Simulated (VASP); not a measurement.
# GdSe (I4/mmm) in VASP: electric field gradients with r2SCAN

Aim: the electric field gradients of GdSe with r2SCAN.

All numbers are computed with VASP 6.6.1; they aren't measurements. Logs are shortened: lines on timing, memory, paths and dates and some standing lists are left out, and cuts for length are marked.

## 1. The cell of the first run

It takes space group I4/mmm (No. 139, tetragonal). Conventional cell: a = 4.138 Å, b = 4.138 Å, c = 5.765 Å, α = 90.00°, β = 90.00°, γ = 90.00°. Within 3.8 Å of Gd (site symmetry 4/mmm) lie 6 Se at 2.88 to 2.93 Å. Within 3.8 Å of Se (site symmetry 4/mmm) lie 6 Gd at 2.88 to 2.93 Å.

## 2. Electric field gradients, r2SCAN, collinear spin, ferromagnetic start (z stretched by -1 % at fixed volume)

Contents of POSCAR:

```
GdSe
1.0
    0.0000000000      2.9262285810      2.8824450693
    2.9262285810      0.0000000000      2.8824450693
    2.9262285810      2.9262285810      0.0000000000
Gd Se
1 1
Direct
    0.0000000000      0.0000000000      0.0000000000
    0.5000000000      0.5000000000      0.5000000000
```

Contents of INCAR.step1:

```
SYSTEM = GdSe
PREC = Accurate
ENCUT = 520
ISMEAR = -1
SIGMA = 0.05
LREAL = .FALSE.
LASPH = .TRUE.
NELM = 150
ISPIN = 2
MAGMOM = 7 0
LMAXMIX = 6
NBANDS = 23
GGA = PE
ALGO = Normal
EDIFF = 1E-4
LWAVE = .TRUE.
LCHARG = .FALSE.
```

Contents of INCAR.step2:

```
SYSTEM = GdSe
PREC = Accurate
ENCUT = 520
EDIFF = 1E-8
ISMEAR = -1
SIGMA = 0.05
LREAL = .FALSE.
LASPH = .TRUE.
NELM = 150
ALGO = Normal
ISIF = 2
LWAVE = .FALSE.
LCHARG = .FALSE.
ISPIN = 2
MAGMOM = 7 0
LORBIT = 11
LMAXMIX = 6
METAGGA = R2SCAN
LMIXTAU = .TRUE.
LEFG = .TRUE.
NBANDS = 23
ISTART = 1
```

Contents of KPOINTS:

```
regular mesh
0
G
  12 12 12
  0 0 0
```

Potentials or basis: VASP PAW PBE potentials, release 64 (Gd, Se).

Run with:

```console
cat potpaw_PBE.64/Gd/POTCAR potpaw_PBE.64/Se/POTCAR > POTCAR
cp INCAR.step1 INCAR
mpirun -np 1 vasp_std > vasp.out
cp INCAR.step2 INCAR
mpirun -np 1 vasp_std > vasp.out
```

OUTCAR:

```text
SYSTEM = GdSe
   PREC = Accurate
   ENCUT = 520
   EDIFF = 1E-8
   ISMEAR = -1
   LREAL = .FALSE.
   LASPH = .TRUE.
   NELM = 150
   ISIF = 2
   ISPIN = 2
   LORBIT = 11
   METAGGA = R2SCAN
   ISTART = 1

 ion  position               nearest neighbor table
   1  0.000  0.000  0.000-   2 2.88   2 2.88   2 2.93   2 2.93   2 2.93   2 2.93
   2  0.500  0.500  0.500-   1 2.88   1 2.88   1 2.93   1 2.93   1 2.93   1 2.93

  LATTYP: Found a body centered tetragonal cell.
 ALAT       =     4.1383121459
 C/A-ratio  =     1.3930534806

  Lattice vectors:

 A1 = (   0.0000000000,  -2.9262285810,  -2.8824450693)
 A2 = (   0.0000000000,   2.9262285810,  -2.8824450693)
 A3 = (   2.9262285810,   0.0000000000,   2.8824450693)

Analysis of symmetry for initial positions (statically):
=====================================================================
 Subroutine PRICEL returns:
 Original cell was already a primitive cell.

 Routine SETGRP: Setting up the symmetry group for a
 body centered tetragonal supercell.

 Subroutine GETGRP returns: Found 16 space group operations
 (whereof 16 operations were pure point group operations)
 out of a pool of 16 trial point group operations.

The static configuration has the point symmetry D_4h.

Analysis of symmetry for dynamics (positions and initial velocities):
=====================================================================
 Subroutine PRICEL returns:
 Original cell was already a primitive cell.

 Routine SETGRP: Setting up the symmetry group for a
 body centered tetragonal supercell.

 Subroutine GETGRP returns: Found 16 space group operations
 (whereof 16 operations were pure point group operations)
 out of a pool of 16 trial point group operations.

The dynamic configuration has the point symmetry D_4h.

Analysis of structural, dynamic, and magnetic symmetry:
=====================================================================
 Subroutine PRICEL returns:
 Original cell was already a primitive cell.

 Routine SETGRP: Setting up the symmetry group for a
 body centered tetragonal supercell.

 Subroutine GETGRP returns: Found 16 space group operations
 (whereof 16 operations were pure point group operations)
 out of a pool of 16 trial point group operations.

The overall configuration has the point symmetry D_4h.

 Subroutine INISYM returns: Found 16 space group operations
 (whereof 16 operations are pure point group operations),
 and found     1 'primitive' translations

----------------------------------------------------------------------------------------

                                     Primitive cell

  volume of cell :      49.3637

  direct lattice vectors                    reciprocal lattice vectors
     0.000000000  2.926228581  2.882445069    -0.170868401  0.170868401  0.173463843
     2.926228581  0.000000000  2.882445069     0.170868401 -0.170868401  0.173463843
     2.926228581  2.926228581  0.000000000     0.170868401  0.170868401 -0.173463843

  length of vectors
     4.107469207  4.107469207  4.138312146     0.297458781  0.297458781  0.297458781

  position of ions in fractional coordinates (direct lattice)
     0.000000000  0.000000000  0.000000000
     0.500000000  0.500000000  0.500000000

  ion indices of the primitive-cell ions
   primitive index   ion index
                 1           1
                 2           2

----------------------------------------------------------------------------------------

 KPOINTS: regular mesh

Automatic generation of k-mesh.
 Grid dimensions read from file:
 generate k-points for:   12   12   12

 Generating k-lattice:

  Cartesian coordinates                     Fractional coordinates (reciprocal lattice)
[... 56 lines left out ...]
   LSORBIT =      F    spin-orbit coupling
   LASPH  =      T    aspherical Exc in radial PAW
   ENCUT  =  520.0 eV  38.22 Ry    6.18 a.u.   7.64  7.64  7.69*2*pi/ulx,y,z
   NELM   =    150;   NELMIN=  2; NELMDL=  0     # of ELM steps
   EDIFF  = 0.1E-07   stopping-criterion for ELM
   LREAL  =      F    real-space projection
   EDIFFG = 0.1E-06   stopping-criterion for IOM
   NSW    =      0    number of steps for IOM
   IBRION =     -1    ionic relax: 0-MD 1-quasi-New 2-CG
   NFREE  =      0    steps in history (QN), initial steepest desc. (CG)
   ISIF   =      2    stress and relaxation
   ISYM   =      2    0-nonsym 1-usesym 2-fastsym
   POTIM  = 0.5000    time-step for ionic-motion
   TEBEG  =    0.0;   TEEND  =   0.0 temperature during run
   PSTRESS=    0.0 pullay stress
   NELECT =      24.0000    total number of electrons
   NUPDOWN=      -1.0000    fix difference up-down
   EMIN   =  10.00;   EMAX   =-10.00  energy-range for DOS
   EFERMI =   0.00;   METHOD = LEGACY
   ISMEAR =    -1;   SIGMA  =   0.05  broadening in eV -4-tet -1-fermi 0-gaus
   EFERMI_NEDOS =   21; number of points for ismear=-14 and -15
   IALGO  =     38    algorithm
   IMIX   =      4    mixing-type and parameters
     AMIX     =   0.40;   BMIX     =  1.00
     AMIX_MAG =   1.60;   BMIX_MAG =  1.00
  volume/ion in A,a.u.               =      24.68       166.56
  Fermi-wavevector in a.u.,A,eV,Ry     =   1.287289  2.432624 22.546392  1.657113
  Thomas-Fermi vector in A             =   2.419312
   LORBIT       =     11    0 simple, 1 ext, 2 COOP (PROOUT), +10 PAW based schemes
   METAGGA = R2SCAN    functional components
   LHFCALC =     F    Hartree Fock is set to
   AEXX    =    0.0000 exact exchange contribution
   IVDW    =     0    specifies the selected vdW correction
   LEPSILON=     F    determine dielectric tensor
   LRPA    =     F    only Hartree local field effects (RPA)
 spin polarized calculation
  energy-cutoff  :      520.00
  volume of cell :       49.36
 maximum number of plane-waves:      1355
   NGX = 15   NGY = 15   NGZ = 15

 number of electron      23.9999993 magnetization       7.0516609

 Free energy of the ion-electron system (eV)
  ---------------------------------------------------
  ext. energy  EPLUGINS =         0.00000000
  ---------------------------------------------------
  free energy    TOTEN  =       -59.40975337 eV

  energy without entropy =      -59.40021019  energy(sigma->0) =      -59.40498178

 E-fermi :   5.6784     XC(G=0): -10.9121

 val. band max:        5.6612369294   @ k =  -0.1667   0.2500   0.0833
 cond. band min:       5.6891181630   @ k =  -0.1667   0.2500   0.0833
 fundamental gap:      0.0278812336
 Fermi energy:         5.6783972849

 spin component 1

 k-point     1 :       0.0000    0.0000    0.0000
  band No.  band energies     occupation
      1     -42.3332      1.00000
      2     -18.9990      1.00000
      3     -18.9989      1.00000
      4     -18.9983      1.00000
      5     -10.0908      1.00000
      6      -0.7883      1.00000
[... 613 lines left out ...]
     22      12.7927      0.00000
     23      13.1990      0.00000

 [... further k-points ...]

 spin component 2

 k-point     1 :       0.0000    0.0000    0.0000
  band No.  band energies     occupation
      1     -38.5890      1.00000
      2     -16.4250      1.00000
      3     -16.4246      1.00000
      4     -16.4245      1.00000
      5     -10.0585      1.00000
      6       2.1132      1.00000
[... 613 lines left out ...]
     22      13.6447      0.00000
     23      13.9384      0.00000

 [... further k-points ...]
[... 5 lines left out ...]
  --------------------------------------------------------------------------------------
  -------------------------------------------------------------------------------------
  Total       -0.2995939     -0.2995939      0.5981191      0.0000000      0.0000000     -0.0000000
  in kB       -9.7238003     -9.7238003     19.4129129      0.0000000      0.0000000     -0.0000000
  external PRESSURE =      -0.0115625 kB  Pullay stress =       0.0000000 kB

 VOLUME and BASIS-vectors are now :
 -----------------------------------------------------------------------------
  energy-cutoff  :      520.00
  volume of cell :       49.36
      direct lattice vectors                 reciprocal lattice vectors
     0.000000000  2.926228581  2.882445069    -0.170868401  0.170868401  0.173463843
     2.926228581  0.000000000  2.882445069     0.170868401 -0.170868401  0.173463843
     2.926228581  2.926228581  0.000000000     0.170868401  0.170868401 -0.173463843

 POSITION                                       TOTAL-FORCE (eV/Angst)
 -----------------------------------------------------------------------------------
      0.00000      0.00000      0.00000        -0.000000      0.000000     -0.000000
      2.92623      2.92623      2.88245         0.000000     -0.000000      0.000000
 -----------------------------------------------------------------------------------
    total drift:                                0.000000     -0.000000     -0.000000

  FREE ENERGIE OF THE ION-ELECTRON SYSTEM (eV)
  ---------------------------------------------------
  free  energy   TOTEN  =       -59.4097533694 eV

  energy  without entropy=      -59.4002101865  energy(sigma->0) =      -59.40498178

 Electric field gradients (V/A^2)
---------------------------------------------------------------------
 ion       V_xx      V_yy      V_zz      V_xy      V_xz      V_yz
---------------------------------------------------------------------
   1      14.080    14.080   -28.160    -0.001    -0.002    -0.002
   2       7.189     7.189   -14.379    -0.000    -0.000    -0.000
---------------------------------------------------------------------

 Electric field gradients after diagonalization (V/A^2)
 (convention: |V_zz| > |V_xx| > |V_yy|)
----------------------------------------------------------------------
 ion       V_xx      V_yy      V_zz     asymmetry (V_yy - V_xx)/ V_zz
----------------------------------------------------------------------
   1      14.081    14.079   -28.160       0.000
   2       7.190     7.189   -14.379       0.000
----------------------------------------------------------------------

           NMR quadrupolar parameters

 Cq : quadrupolar parameter    Cq=e*Q*V_zz/h
 eta: asymmetry parameters     (V_yy - V_xx)/ V_zz
 Q  : nuclear electric quadrupole moment in mb (millibarn)
----------------------------------------------------------------------
 ion       Cq(MHz)       eta       Q (mb)
----------------------------------------------------------------------
   1      -0.068       0.000       1.000
   2      -0.035       0.000       1.000
----------------------------------------------------------------------

 total charge

# of ion       s       p       d       f       tot
--------------------------------------------------
    1        2.019   5.631   0.555   7.025  15.230
    2        1.426   2.534   0.044   0.000   4.003
--------------------------------------------------
tot          3.444   8.165   0.599   7.025  19.233

 magnetization (x)

# of ion       s       p       d       f       tot
--------------------------------------------------
    1       -0.014  -0.135   0.101   6.806   6.757
    2       -0.004  -0.040   0.003   0.000  -0.041
--------------------------------------------------
tot         -0.019  -0.176   0.104   6.806   6.716
```

It took 21 min on 1 thread of AMD EPYC 9R45 (Zen 5), shared host; peak memory 0.44 GiB.

What came out:

```
Free energy                                           : -59.4098 eV
Pressure                                              : 0.0 GPa
Net moment                                            : 7.05 μB per cell
Site moments                                          : Gd +6.76; Se -0.04 μB
Largest electric field gradient by atom               : Gd -28.2; Se -14.4 V/Å²
Valence electrons inside the program's atomic spheres : Gd 15.23; Se 4.00
```

Electric field gradients, principal values (V/Å²):
| atom | least | middle | greatest (by size) |
| --- | --- | --- | --- |
| 1 Gd | 14.079 | 14.081 | -28.160 |
| 2 Se | 7.189 | 7.190 | -14.379 |

Caveat: without QUAD_EFG the Cq values of the log hold for a quadrupole moment of 1 mb, not for the nuclei; the PAW data sets were made with another functional, which shifts forces and pressure a little; spin-orbit coupling is left out, which moves the levels of the heavy elements; a cell with one magnetic atom can't hold antiferromagnetic order, which such compounds often take; semilocal functionals describe open f shells poorly, which spoils levels, moments and volumes. The state reached can hang on the start; a lower one may exist.
